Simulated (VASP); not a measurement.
# InPd: molecular dynamics

Wanted: temperature and structure of InPd along a short trajectory. The start is a computed cell from the Materials Project.

Program: VASP 6.6.1. Level of theory: PBE; plane waves and PAW (In, Pd). Results are calculated unless marked as measured.

Most raw output is cut from this account.

## Step 1: Set-up

The structure is cubic, space group Pm-3m (No. 221). Conventional cell: a = 3.272 Å, b = 3.272 Å, c = 3.272 Å, α = 90.00°, β = 90.00°, γ = 90.00°. Nearest to In lie 8 Pd at 2.83 Å. Nearest to Pd lie 8 In at 2.83 Å. Farther neighbours are not listed.

As a file:

```xyz
2
Lattice="3.2719 0.0000 0.0000 0.0000 3.2719 0.0000 0.0000 0.0000 3.2719" Properties=species:S:1:pos:R:3 pbc="T T T"
In    0.0000    0.0000    0.0000
Pd    1.6359    1.6359    1.6359
```

## Step 2: Relax the host

First cell and atoms are relaxed at a raised cutoff, so that later runs start from this functional's own cell.

File INCAR:

```
SYSTEM = InPd
PREC = Accurate
ENCUT = 350
EDIFF = 1E-06
NELM = 120
ISMEAR = 1
SIGMA = 0.15
LREAL = .FALSE.
ALGO = Normal
GGA = PE
NBANDS = 12
LASPH = .TRUE.
LORBIT = 11
LWAVE = .FALSE.
LCHARG = .FALSE.
KPAR = 4
IBRION = 2
NSW = 40
ISIF = 3
EDIFFG = -0.02
POTIM = 0.4
```

File POSCAR:

```
InPd
1.0
    3.2718847800      0.0000000000      0.0000000000
    0.0000000000      3.2718847800      0.0000000000
    0.0000000000      0.0000000000      3.2718847800
In Pd
1 1
Direct
    0.0000000000      0.0000000000      0.0000000000
    0.5000000000      0.5000000000      0.5000000000
```

File KPOINTS:

```
Automatic mesh
0
Gamma
10 10 10
0 0 0
```

The projector-augmented-wave data sets are In and Pd (PBE family, release 64).

Run with:

```console
> mpirun -np 4 vasp_std
```

Run time: 5.2 s. Hardware: 4 MPI ranks of Intel Xeon 6975P-C (Granite Rapids), shared host; peak memory 0.57 GiB; 17 s of CPU time.

This run has no spin polarisation. Its electron count is odd, so without a moment it is a metal by construction. The data set In keeps the semicore shell frozen, which is cheaper and a little less accurate. The run keeps the 48 symmetry operations of its start, so it cannot find a distortion of lower symmetry.

The steps of the relaxation:

```
step  energy less that of the first step (eV)  largest force (eV/Å)  pressure (GPa)  volume (Å³)
   1                                   0.0000                0.0000            3.02        35.03
   2                                  -0.0055                0.0000           -1.49        36.38
   3                                  -0.0078                0.0000            0.02        35.88
```

```
conventional cell, symmetrised  before  after  change
                         a (Å)   3.272  3.298  +0.8 %
                         b (Å)   3.272  3.298  +0.8 %
                         c (Å)   3.272  3.298  +0.8 %
              volume (Å³/atom)   17.51  17.94  +2.4 %
```

Final coordinates:

```
In Pd
1.0
     3.29839    0.00000    0.00000
     0.00000    3.29839    0.00000
     0.00000    0.00000    3.29839
In Pd
1 1
Cartesian
  0.0000 0.0000 0.0000
  1.6492 1.6492 1.6492
```

Numbers from this step:

| Property | Result |
| --- | --- |
| electronic cycles | 27 |
| electrons | 13 |
| free energy (TOTEN) | -8.791 eV |
| energy at zero smearing | -8.790 eV |
| Fermi energy | 8.431 eV |
| labelled metallic, from the levels on this mesh | yes |

The run ended after 3 ionic steps, 0.008 eV below its first step, once forces and stress met EDIFFG = -0.02.

## Step 3: Molecular dynamics

System of this step: InPd. The structure is cubic, space group Pm-3m (No. 221). The conventional cell has a = 3.298 Å, b = 3.298 Å, c = 3.298 Å, α = 90.00°, β = 90.00°, γ = 90.00°. Nearest to In lie 8 Pd at 2.86 Å. Pd has 8 In at 2.86 Å nearest. Farther neighbours are not listed.

Few k-points, a looser threshold and, at fixed cell, a modest cutoff make many steps affordable, at some cost in the accuracy of forces and more in that of pressure. The electronic smearing is set to the highest ionic temperature of the stage, and to no less than 300 K.

File INCAR:

```
SYSTEM = InPd
PREC = Normal
ENCUT = 220
EDIFF = 1E-04
NELM = 120
ISMEAR = -1
SIGMA = 0.0517
LREAL = Auto
ALGO = VeryFast
GGA = PE
NBANDS = 128
LASPH = .TRUE.
LWAVE = .FALSE.
LCHARG = .FALSE.
KPAR = 4
IBRION = 0
NSW = 150
POTIM = 2
TEBEG = 600
TEEND = 600
ISYM = 0
ISIF = 2
NELMIN = 4
MAXMIX = 40
NBLOCK = 1
RANDOM_SEED = 122702 0 0
NWRITE = 1
MDALGO = 1
ANDERSEN_PROB = 0
```

File POSCAR:

```
InPd
1.0
    0.0000000000      6.5967753576      6.5967753576
    6.5967753576      0.0000000000      6.5967753576
    6.5967753576      6.5967753576      0.0000000000
In Pd
16 16
Direct
    0.0000000000      0.0000000000      0.0000000000
    0.5000000000      0.0000000000      0.0000000000
    0.0000000000      0.5000000000      0.0000000000
    0.0000000000      0.0000000000      0.5000000000
    0.2500000000      0.2500000000      0.2500000000
    0.5000000000      0.5000000000      0.0000000000
    0.5000000000      0.0000000000      0.5000000000
    0.7500000000      0.2500000000      0.2500000000
    0.0000000000      0.5000000000      0.5000000000
    0.2500000000      0.7500000000      0.2500000000
    0.2500000000      0.2500000000      0.7500000000
    0.5000000000      0.5000000000      0.5000000000
    0.7500000000      0.7500000000      0.2500000000
    0.7500000000      0.2500000000      0.7500000000
    0.2500000000      0.7500000000      0.7500000000
    0.7500000000      0.7500000000      0.7500000000
    0.1250000000      0.1250000000      0.1250000000
    0.6250000000      0.1250000000      0.1250000000
    0.1250000000      0.6250000000      0.1250000000
    0.1250000000      0.1250000000      0.6250000000
    0.3750000000      0.3750000000      0.3750000000
    0.6250000000      0.6250000000      0.1250000000
    0.6250000000      0.1250000000      0.6250000000
    0.8750000000      0.3750000000      0.3750000000
    0.1250000000      0.6250000000      0.6250000000
    0.3750000000      0.8750000000      0.3750000000
    0.3750000000      0.3750000000      0.8750000000
    0.6250000000      0.6250000000      0.6250000000
    0.8750000000      0.8750000000      0.3750000000
    0.8750000000      0.3750000000      0.8750000000
    0.3750000000      0.8750000000      0.8750000000
    0.8750000000      0.8750000000      0.8750000000
```

File KPOINTS:

```
Automatic mesh
0
Gamma
2 2 2
0 0 0
```

Run with:

```console
> mpirun -np 4 vasp_std
```

The job ended after 22 min (4 MPI ranks; peak memory 1.9 GiB).

Rows from the run:

```
time (fs)  T (K)  potential (meV/atom)  conserved (meV/atom)
      2.0    600                   0.0                  0.00
     22.0    521                   9.9                 -0.04
     42.0    351                  31.1                 -0.03
     62.0    229                  46.5                 -0.02
     82.0    227                  46.7                 -0.02
    102.0    253                  43.4                 -0.03
    122.0    221                  47.4                 -0.02
    142.0    182                  52.4                 -0.02
    160.0    200                  50.1                 -0.02
    180.0    249                  44.0                 -0.03
    200.0    276                  40.6                 -0.04
    220.0    292                  38.6                 -0.04
    240.0    324                  34.5                 -0.05
    260.0    364                  29.5                 -0.05
    280.0    381                  27.3                 -0.06
    300.0    363                  29.7                 -0.06
```

Mean square displacement at the end: In 0.019 Å², Pd 0.032 Å².

Positions (Å) and forces (eV/Å) at 300.0 fs:

```xyz
32
Lattice="0.000 6.597 6.597 6.597 0.000 6.597 6.597 6.597 0.000" Properties=species:S:1:pos:R:3:forces:R:3 pbc="T T T"
In    6.595    6.672    0.150   -0.245   -0.415   -0.600
In    6.559    3.262    9.739    0.043   -0.259    0.690
In    3.381    6.513    9.888   -0.423    0.373    0.087
In    3.317    9.820    6.526    0.042    0.371    0.353
In    3.272    3.348    3.245    0.367    0.283   -0.180
In    3.292    3.413    6.601   -0.422    0.164   -0.198
In    9.927    6.639    9.872   -0.069   -0.243    0.066
In    3.355    6.574    6.589   -0.017   -0.244    0.016
In    6.571    3.275    3.377    0.274    0.062   -0.304
In    6.462    3.414    6.562    0.586   -0.315   -0.036
In    6.831    6.627    3.335   -0.717    0.089   -0.163
In    6.619    6.587    6.598   -0.009   -0.010    0.180
In    6.502    6.571   10.085    0.352    0.436   -0.541
In    6.583    9.757    6.568    0.233    0.596    0.163
In    9.769    6.657    6.571    0.604   -0.568   -0.044
In    9.826    9.847    9.820    0.200    0.098    0.415
Pd    1.778    1.568    1.579    0.048    0.330    0.252
Pd    1.361    4.976    4.974    0.521   -0.402    0.254
Pd    4.831    1.805    5.018    0.112   -0.246   -0.239
Pd    4.984    4.994    1.689   -0.097   -0.105   -0.126
Pd    4.980    5.109    4.789    0.009   -0.094    0.086
Pd    4.985    5.006    8.335   -0.152   -0.093   -0.219
Pd    5.017    8.183    5.009   -0.053    0.068   -0.470
Pd    5.139    8.213    8.352   -0.357   -0.041   -0.090
Pd    8.169    4.889    5.012    0.461   -0.118   -0.127
Pd    8.224    4.837    8.211    0.132    0.244   -0.093
Pd    8.455    8.337    4.807   -0.562    0.012    0.105
Pd    8.280    8.076    8.317   -0.446    0.391    0.148
Pd    8.264    8.145   11.659   -0.128    0.184   -0.280
Pd    8.203   11.506    8.198    0.047   -0.140    0.028
Pd   11.513    8.316    8.030   -0.251   -0.046    0.610
Pd   11.461   11.562   11.595   -0.092   -0.348    0.250
```

This step gave:

* electronic cycles: 619
* electrons: 208
* mean temperature over the second half: 303.7 K
* mean potential energy over the second half: -4.336 eV/atom
* drift of conserved energy: -0.2772 meV/atom/ps

Second half of the stage. The pair distribution g(r) by r; read off at these points:

```
r (Å)  In-In  In-Pd  Pd-Pd
 0.04      0      0      0
 0.21      0      0      0
 0.47      0      0      0
 0.64      0      0      0
 0.90      0      0      0
 1.07      0      0      0
 1.24      0      0      0
 1.50      0      0      0
 1.67      0      0      0
 1.84      0      0      0
 2.10      0      0      0
 2.27      0      0      0
 2.53      0      0      0
 2.70      0   4.95      0
 2.87   0.04   8.45  0.027
 3.13   3.37    0.8   2.60
 3.21   4.27  0.334   3.11
 3.30   3.61  0.025   2.63
 3.47   1.78      0   1.87
 3.73  0.008      0  0.252
 3.90      0      0      0
 4.16      0      0  0.082
 4.33  0.105      0  0.608
 4.50   2.07      0   2.44
 4.67   4.64      0   3.43
 4.76   3.97      0   3.09
 4.93  0.596  0.133  0.893
 5.10      0  0.756  0.173
 5.36      0   4.03  0.244
 5.53    0.9   5.06   1.17
 5.70   2.09   2.14   1.44
 5.79   1.54  0.928   1.36
 5.96  0.423  0.229  0.448
```

Beyond half the shortest lattice vector, 4.7 Å, g(r) counts periodic images.

From every step, with the plain mean of all displacements taken off; figures from the saved frames alone differ a little. Mean square displacement against time:

```
time (fs)  In (Å²)  Pd (Å²)
       10    0.001   0.0017
       20   0.0036   0.0065
       30   0.0076   0.0139
       40   0.0121   0.0232
       50   0.0166   0.0334
       60   0.0206   0.0437
       70    0.024   0.0531
       80    0.027   0.0613
       90   0.0299   0.0681
      100    0.033   0.0735
      110   0.0364   0.0776
      120   0.0396   0.0807
      130   0.0422   0.0827
      140   0.0437   0.0838
      150   0.0437   0.0841
      160   0.0423   0.0836
      170   0.0398   0.0823
      180   0.0367   0.0803
      190   0.0335   0.0775
      200   0.0305    0.074
      210   0.0278   0.0696
      220   0.0256   0.0644
      230   0.0238   0.0587
      240   0.0224   0.0527
      250   0.0213   0.0469
      260   0.0204   0.0417
      270   0.0198   0.0375
      280   0.0194   0.0344
      290   0.0191   0.0326
```

## Step 4: Results

```yaml
stage_1_nve_from_600_k: mean temperature over the second half 304 K
```

**Reading.** Over the second half of the last stage the temperature averages 304 K (no thermostat; its first frame stands at 600 K). The stage lasts 298 fs, and over its second half the mean square displacements average 0.028 Å² for In and 0.060 Å² for Pd. In the last stage all atoms vibrate about fixed places. The run is short and the cell small, so averages carry sampling noise and a crystal can overheat past its melting point. Pair distances beyond half the cell's width count periodic images.

[Lines on the potential files, build, host, timing and source positions are cut from VASP's logs without a mark.]

[Logs are printed without paths, hosts, clocks, repeated set-up lines and the standing remarks that a program may print on its own settings, such as how far it seeks lower states.]

[Hosts, paths, dates, database ids (printed as entryN), source tags and the programs' standing remarks are cut or masked in the printed files.]

[Runs that stopped without an error message from VASP are left out.]
